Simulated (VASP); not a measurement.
# SrCa3 (Fm-3m) in VASP: a series of runs

Runs on SrCa3. Level: PBEsol. Tasks: single point.

All numbers are computed with VASP 6.6.1; they aren't measurements. Logs are shortened: lines on timing, memory, paths and dates and some standing lists are left out, and cuts for length are marked.

### 1 The cell of the first run

Symmetry: Fm-3m, No. 225, cubic system. The conventional cell has a = 9.036 Å, b = 9.036 Å, c = 9.036 Å, α = 90.00°, β = 90.00°, γ = 90.00°. Within 5.1 Å of Sr (site symmetry m-3m) lie 14 Ca at 3.91 to 4.52 Å. Ca (site symmetry -43m) has 4 Sr at 3.91 Å and 10 Ca at 3.91 to 4.52 Å within 5.1 Å. Within 5.1 Å of Ca (site symmetry m-3m) lie 8 Ca at 3.91 Å and 6 Sr at 4.52 Å.

### 2 Single point, PBEsol

Contents of INCAR:

```
SYSTEM = SrCa3
PREC     = Accurate       ! precision mode
ENCUT    = 520            ! plane-wave cutoff, eV
EDIFF    = 1E-6           ! SCF threshold, eV
ISMEAR   = -1             ! smearing method
SIGMA    = 0.1            ! smearing width, eV
LREAL    = .FALSE.        ! projectors in reciprocal space
LASPH    = .TRUE.         ! aspherical terms in the spheres
NELM     = 100            ! most SCF steps
ALGO     = Normal         ! electronic algorithm
ISIF     = 2              ! what is computed and relaxed
LWAVE    = .FALSE.        ! write WAVECAR
LCHARG   = .TRUE.         ! write CHGCAR
GGA      = PS             ! functional
LELF     = .TRUE.         ! ELF
LVHAR    = .TRUE.       
NBANDS   = 28             ! bands
```

Contents of KPOINTS:

```
regular mesh
0
G
  5 5 5
  0 0 0
```

Contents of POSCAR:

```
SrCa3
1.0
    0.0000000000      4.5178760400      4.5178760400
    4.5178760400      0.0000000000      4.5178760400
    4.5178760400      4.5178760400      0.0000000000
Sr Ca
1 3
Direct
    0.0000000000      0.0000000000      0.0000000000
    0.2500000000      0.2500000000      0.2500000000
    0.7500000000      0.7500000000      0.7500000000
    0.5000000000      0.5000000000      0.5000000000
```

Potentials or basis: VASP PAW PBE potentials, release 64 (Sr_sv, Ca_sv).

Started as:

```sh
cat potpaw_PBE.64/Sr_sv/POTCAR potpaw_PBE.64/Ca_sv/POTCAR > POTCAR
mpirun -np 1 vasp_std > vasp.out
```

OUTCAR:

```text
SYSTEM = SrCa3
   PREC = Accurate
   ENCUT = 520
   EDIFF = 1E-6
   ISMEAR = -1
   LREAL = .FALSE.
   LASPH = .TRUE.
   NELM = 100
   ISIF = 2
   GGA = PS

 ion  position               nearest neighbor table
   1  0.000  0.000  0.000-   3 3.91   3 3.91   3 3.91   2 3.91   2 3.91   2 3.91   3 3.91   2 3.91

   2  0.250  0.250  0.250-   1 3.91   1 3.91   1 3.91   1 3.91
   3  0.750  0.750  0.750-   1 3.91   1 3.91   1 3.91   1 3.91
   4  0.500  0.500  0.500-

  LATTYP: Found a face centered cubic cell.
 ALAT       =     9.0357520800

  Lattice vectors:

 A1 = (   0.0000000000,   4.5178760400,   4.5178760400)
 A2 = (   4.5178760400,   0.0000000000,   4.5178760400)
 A3 = (   4.5178760400,   4.5178760400,   0.0000000000)

Analysis of symmetry for initial positions (statically):
=====================================================================
 Subroutine PRICEL returns:
 Original cell was already a primitive cell.

 Routine SETGRP: Setting up the symmetry group for a
 face centered cubic supercell.

 Subroutine GETGRP returns: Found 48 space group operations
 (whereof 48 operations were pure point group operations)
 out of a pool of 48 trial point group operations.

The static configuration has the point symmetry O_h .

Analysis of symmetry for dynamics (positions and initial velocities):
=====================================================================
 Subroutine PRICEL returns:
 Original cell was already a primitive cell.

 Routine SETGRP: Setting up the symmetry group for a
 face centered cubic supercell.

 Subroutine GETGRP returns: Found 48 space group operations
 (whereof 48 operations were pure point group operations)
 out of a pool of 48 trial point group operations.

The dynamic configuration has the point symmetry O_h .

 Subroutine INISYM returns: Found 48 space group operations
 (whereof 48 operations are pure point group operations),
 and found     1 'primitive' translations

----------------------------------------------------------------------------------------

                                     Primitive cell

  volume of cell :     184.4306

  direct lattice vectors                    reciprocal lattice vectors
     0.000000000  4.517876040  4.517876040    -0.110671474  0.110671474  0.110671474
     4.517876040  0.000000000  4.517876040     0.110671474 -0.110671474  0.110671474
     4.517876040  4.517876040  0.000000000     0.110671474  0.110671474 -0.110671474

  length of vectors
     6.389241569  6.389241569  6.389241569     0.191688616  0.191688616  0.191688616

  position of ions in fractional coordinates (direct lattice)
     0.000000000  0.000000000  0.000000000
     0.250000000  0.250000000  0.250000000
     0.750000000  0.750000000  0.750000000
     0.500000000  0.500000000  0.500000000

  ion indices of the primitive-cell ions
   primitive index   ion index
                 1           1
                 2           2
                 3           3
                 4           4

----------------------------------------------------------------------------------------

 KPOINTS: regular mesh

Automatic generation of k-mesh.
 Grid dimensions read from file:
 generate k-points for:    5    5    5

 Generating k-lattice:

  Cartesian coordinates                     Fractional coordinates (reciprocal lattice)
    -0.022134295  0.022134295  0.022134295     0.200000000  0.000000000  0.000000000
     0.022134295 -0.022134295  0.022134295     0.000000000  0.200000000  0.000000000
     0.022134295  0.022134295 -0.022134295     0.000000000  0.000000000  0.200000000

  Length of vectors
     0.038337723  0.038337723  0.038337723

  Shift w.r.t. Gamma in fractional coordinates (k-lattice)
     0.000000000  0.000000000  0.000000000

 Subroutine IBZKPT returns following result:
 ===========================================

 Found     10 irreducible k-points:

 Following reciprocal coordinates:
            Coordinates               Weight
  0.000000  0.000000  0.000000      1.000000
  0.200000  0.000000  0.000000      8.000000
  0.400000  0.000000  0.000000      8.000000
  0.200000  0.200000  0.000000      6.000000
  0.400000  0.200000  0.000000     24.000000
 -0.400000  0.200000  0.000000     24.000000
 -0.200000  0.200000  0.000000     12.000000
  0.400000  0.400000  0.000000      6.000000
 -0.400000  0.400000  0.000000     12.000000
 -0.400000  0.400000  0.200000     24.000000
   k-points           NKPTS =     10   k-points in BZ     NKDIM =     10   number of bands    NBANDS=     28
   number of dos      NEDOS =    301   number of ions     NIONS =      4
   total plane-waves  NPLWV = 110592
   dimension x,y,z NGX =    48 NGY =   48 NGZ =   48
   dimension x,y,z NGXF=    96 NGYF=   96 NGZF=   96
   ions per type =               1   3
   NGX,Y,Z   is equivalent  to a cutoff of  12.49, 12.49, 12.49 a.u.
   NGXF,Y,Z  is equivalent  to a cutoff of  24.98, 24.98, 24.98 a.u.
 SYSTEM =  SrCa3
   PREC   = accura    normal or accurate (medium, high low for compatibility)
   ISTART =      0    job   : 0-new  1-cont  2-samecut
   ICHARG =      2    charge: 1-file 2-atom 10-const
   ISPIN  =      1    spin polarized calculation?
   LNONCOLLINEAR =      F non collinear calculations
   LSORBIT =      F    spin-orbit coupling
   LASPH  =      T    aspherical Exc in radial PAW
   ENCUT  =  520.0 eV  38.22 Ry    6.18 a.u.  11.88 11.88 11.88*2*pi/ulx,y,z
   NELM   =    100;   NELMIN=  2; NELMDL= -5     # of ELM steps
   EDIFF  = 0.1E-05   stopping-criterion for ELM
   LREAL  =      F    real-space projection
   EDIFFG = 0.1E-04   stopping-criterion for IOM
   NSW    =      0    number of steps for IOM
   IBRION =     -1    ionic relax: 0-MD 1-quasi-New 2-CG
   NFREE  =      0    steps in history (QN), initial steepest desc. (CG)
   ISIF   =      2    stress and relaxation
   ISYM   =      2    0-nonsym 1-usesym 2-fastsym
   POTIM  = 0.5000    time-step for ionic-motion
   TEBEG  =    0.0;   TEEND  =   0.0 temperature during run
   PSTRESS=    0.0 pullay stress
   NELECT =      40.0000    total number of electrons
   NUPDOWN=      -1.0000    fix difference up-down
   EMIN   =  10.00;   EMAX   =-10.00  energy-range for DOS
   EFERMI =   0.00;   METHOD = LEGACY
   ISMEAR =    -1;   SIGMA  =   0.10  broadening in eV -4-tet -1-fermi 0-gaus
   EFERMI_NEDOS =   21; number of points for ismear=-14 and -15
   IALGO  =     38    algorithm
   IMIX   =      4    mixing-type and parameters
     AMIX     =   0.40;   BMIX     =  1.00
     AMIX_MAG =   1.60;   BMIX_MAG =  1.00
  volume/ion in A,a.u.               =      46.11       311.15
  Fermi-wavevector in a.u.,A,eV,Ry     =   0.983597  1.858729 13.163133  0.967463
  Thomas-Fermi vector in A             =   2.114767
   LORBIT       =      0    0 simple, 1 ext, 2 COOP (PROOUT), +10 PAW based schemes
   GGA     = PS    functional components
   LHFCALC =     F    Hartree Fock is set to
   AEXX    =    0.0000 exact exchange contribution
   IVDW    =     0    specifies the selected vdW correction
   LEPSILON=     F    determine dielectric tensor
   LRPA    =     F    only Hartree local field effects (RPA)
 non-spin polarized calculation
  energy-cutoff  :      520.00
  volume of cell :      184.43
 maximum number of plane-waves:      4974
   NGX = 23   NGY = 23   NGZ = 23

 number of electron      39.9999999 magnetization

 Free energy of the ion-electron system (eV)
  ---------------------------------------------------
  ext. energy  EPLUGINS =         0.00000000
  ---------------------------------------------------
  free energy    TOTEN  =        -8.20235512 eV

  energy without entropy =       -7.99663212  energy(sigma->0) =       -8.09949362

 E-fermi :   1.7100     XC(G=0):  -7.6506

 val. band max:        1.5103648812   @ k =  -0.4000   0.2000   0.0000
 cond. band min:       1.7115164366   @ k =  -0.2000   0.2000   0.0000
 fundamental gap:      0.2011515554
 Fermi energy:         1.7099995638

 k-point     1 :       0.0000    0.0000    0.0000
  band No.  band energies     occupation
      1     -40.3080      2.00000
      2     -40.3052      2.00000
      3     -40.2717      2.00000
      4     -34.5142      2.00000
      5     -21.3747      2.00000
      6     -21.3747      2.00000
[... 20 lines left out ...]
     27       3.9747      0.00000
     28       3.9747      0.00000

 k-point     2 :       0.2000    0.0000    0.0000
  band No.  band energies     occupation
      1     -40.3076      2.00000
      2     -40.3053      2.00000
      3     -40.2720      2.00000
      4     -34.5142      2.00000
      5     -21.3806      2.00000
      6     -21.3792      2.00000
[... 20 lines left out ...]
     27       3.8111      0.00000
     28       4.1366      0.00000

 k-point     3 :       0.4000    0.0000    0.0000
  band No.  band energies     occupation
      1     -40.3066      2.00000
      2     -40.3058      2.00000
      3     -40.2725      2.00000
      4     -34.5142      2.00000
      5     -21.3831      2.00000
      6     -21.3831      2.00000
[... 20 lines left out ...]
     27       3.3156      0.00000
     28       3.3156      0.00000

 k-point     4 :       0.2000    0.2000    0.0000
  band No.  band energies     occupation
      1     -40.3074      2.00000
      2     -40.3054      2.00000
      3     -40.2721      2.00000
      4     -34.5142      2.00000
      5     -21.3845      2.00000
      6     -21.3845      2.00000
[... 20 lines left out ...]
     27       3.8783      0.00000
     28       4.1221      0.00000

 k-point     5 :       0.4000    0.2000    0.0000
  band No.  band energies     occupation
      1     -40.3067      2.00000
      2     -40.3056      2.00000
      3     -40.2725      2.00000
      4     -34.5142      2.00000
      5     -21.3881      2.00000
      6     -21.3867      2.00000
[... 20 lines left out ...]
     27       3.5741      0.00000
     28       3.6001      0.00000

 k-point     6 :      -0.4000    0.2000    0.0000
  band No.  band energies     occupation
      1     -40.3062      2.00000
      2     -40.3060      2.00000
      3     -40.2727      2.00000
      4     -34.5142      2.00000
      5     -21.3868      2.00000
      6     -21.3855      2.00000
[... 20 lines left out ...]
     27       3.1699      0.00000
     28       3.2252      0.00000

 k-point     7 :      -0.2000    0.2000    0.0000
  band No.  band energies     occupation
      1     -40.3070      2.00000
      2     -40.3055      2.00000
      3     -40.2724      2.00000
      4     -34.5142      2.00000
      5     -21.3840      2.00000
      6     -21.3821      2.00000
[... 20 lines left out ...]
     27       3.5975      0.00000
     28       3.8739      0.00000

 k-point     8 :       0.4000    0.4000    0.0000
  band No.  band energies     occupation
      1     -40.3065      2.00000
      2     -40.3057      2.00000
      3     -40.2728      2.00000
      4     -34.5142      2.00000
      5     -21.3930      2.00000
      6     -21.3930      2.00000
[... 20 lines left out ...]
     27       3.7820      0.00000
     28       3.7822      0.00000

 k-point     9 :      -0.4000    0.4000    0.0000
  band No.  band energies     occupation
      1     -40.3062      2.00000
      2     -40.3058      2.00000
      3     -40.2729      2.00000
      4     -34.5142      2.00000
      5     -21.3924      2.00000
      6     -21.3912      2.00000
[... 20 lines left out ...]
     27       3.5224      0.00000
     28       3.5405      0.00000

 k-point    10 :      -0.4000    0.4000    0.2000
  band No.  band energies     occupation
      1     -40.3062      2.00000
      2     -40.3059      2.00000
      3     -40.2728      2.00000
      4     -34.5142      2.00000
      5     -21.3926      2.00000
      6     -21.3836      2.00000
[... 20 lines left out ...]
     27       3.4147      0.00000
     28       3.5699      0.00000

------------------------ aborting loop because EDIFF is reached ----------------------------------------

  FORCE on cell =-STRESS in cart. coord.  units (eV):
  Direction    XX          YY          ZZ          XY          YZ          ZX
  --------------------------------------------------------------------------------------
  -------------------------------------------------------------------------------------
  Total       -1.1209385     -1.1209385     -1.1209385     -0.0000000     -0.0000000     -0.0000000
  in kB       -9.7377686     -9.7377686     -9.7377686     -0.0000000     -0.0000000     -0.0000000
  external PRESSURE =      -9.7377686 kB  Pullay stress =       0.0000000 kB

 VOLUME and BASIS-vectors are now :
 -----------------------------------------------------------------------------
  energy-cutoff  :      520.00
  volume of cell :      184.43
      direct lattice vectors                 reciprocal lattice vectors
     0.000000000  4.517876040  4.517876040    -0.110671474  0.110671474  0.110671474
     4.517876040  0.000000000  4.517876040     0.110671474 -0.110671474  0.110671474
     4.517876040  4.517876040  0.000000000     0.110671474  0.110671474 -0.110671474

 POSITION                                       TOTAL-FORCE (eV/Angst)
 -----------------------------------------------------------------------------------
      0.00000      0.00000      0.00000         0.000000      0.000000      0.000000
      2.25894      2.25894      2.25894        -0.000000     -0.000000     -0.000000
      6.77681      6.77681      6.77681         0.000000      0.000000      0.000000
      4.51788      4.51788      4.51788         0.000000      0.000000      0.000000
 -----------------------------------------------------------------------------------
    total drift:                               -0.000000     -0.000000     -0.000000

  FREE ENERGIE OF THE ION-ELECTRON SYSTEM (eV)
  ---------------------------------------------------
  free  energy   TOTEN  =        -8.2023551151 eV

  energy  without entropy=       -7.9966321153  energy(sigma->0) =       -8.09949362
```

It took 57 s on 1 thread of Intel Xeon Platinum 8488C (Sapphire Rapids), shared host; peak memory 0.33 GiB.

Results:

| Property | Result |
| --- | --- |
| Free energy | -8.2024 eV |
| Pressure | -1.0 GPa |
| Band gap on the k mesh | zero (bands 20 and 21 overlap by 0.21 eV) |

Levels at points of the mesh, in eV from the Fermi level:
```tsv
k point	band 17	band 18	band 19	band 20	band 21	band 22
(0.00, 0.00, 0.00)	-3.89	0.05	0.05	0.24	0.24	0.24
```

Caveat: the PAW data sets were made with another functional, which shifts forces and pressure a little.

### 3 Single point, PBEsol

This run uses another cell than the first one, of 47.34 Å³/atom.

Contents of INCAR:

```
SYSTEM = SrCa3
PREC     = Accurate       ! precision mode
ENCUT    = 520            ! plane-wave cutoff, eV
EDIFF    = 1E-6           ! SCF threshold, eV
ISMEAR   = -1             ! smearing method
SIGMA    = 0.1            ! smearing width, eV
LREAL    = .False.        ! projectors in reciprocal space
LASPH    = .True.         ! aspherical terms in the spheres
NELM     = 60             ! most SCF steps
ALGO     = Normal         ! electronic algorithm
ISIF     = 2              ! what is computed and relaxed
LWAVE    = .False.        ! write WAVECAR
LCHARG   = .False.        ! write CHGCAR
GGA      = PS             ! functional
NBANDS   = 28             ! bands
```

Contents of KPOINTS:

```
Automatic mesh
0
Gamma
  5 5 5
  0 0 0
```

Contents of POSCAR:

```
SrCa3
1.0
    0.0000000000      4.5576831663      4.5576831663
    4.5576831663      0.0000000000      4.5576831663
    4.5576831663      4.5576831663      0.0000000000
Sr Ca
1 3
Direct
    0.0000000000      0.0000000000      0.0000000000
    0.2500000000      0.2500000000      0.2500000000
    0.7500000000      0.7500000000      0.7500000000
    0.5000000000      0.5000000000      0.5000000000
```

Potentials or basis: VASP PAW PBE potentials, release 64 (Sr_sv, Ca_sv).

Started as:

```sh
cat potpaw_PBE.64/Sr_sv/POTCAR potpaw_PBE.64/Ca_sv/POTCAR > POTCAR
mpirun -np 1 vasp_std > vasp.out
```

Run time: 51 s. Hardware: 1 thread of Intel Xeon Platinum 8488C (Sapphire Rapids), shared host; peak memory 0.33 GiB.

The run converged. Its results:

```yaml
Free_energy: -8.1683 eV
Pressure: -1.3 GPa
Band_gap_on_the_k_mesh: zero (bands 20 and 21 overlap by 0.22 eV)
```

Levels at points of the mesh, in eV from the Fermi level:
| k point | band 16 | band 17 | band 18 | band 19 | band 20 | band 21 | band 22 | band 23 |
| --- | --- | --- | --- | --- | --- | --- | --- | --- |
| (0.00, 0.00, 0.00) | -18.29 | -3.85 | 0.08 | 0.08 | 0.24 | 0.24 | 0.24 | 0.48 |

Caveat: the PAW data sets were made with another functional, which shifts forces and pressure a little.

(Part 1 of 2 ends here.)

The gap in the log of VASP goes by the Fermi energy; the results here count the filled bands.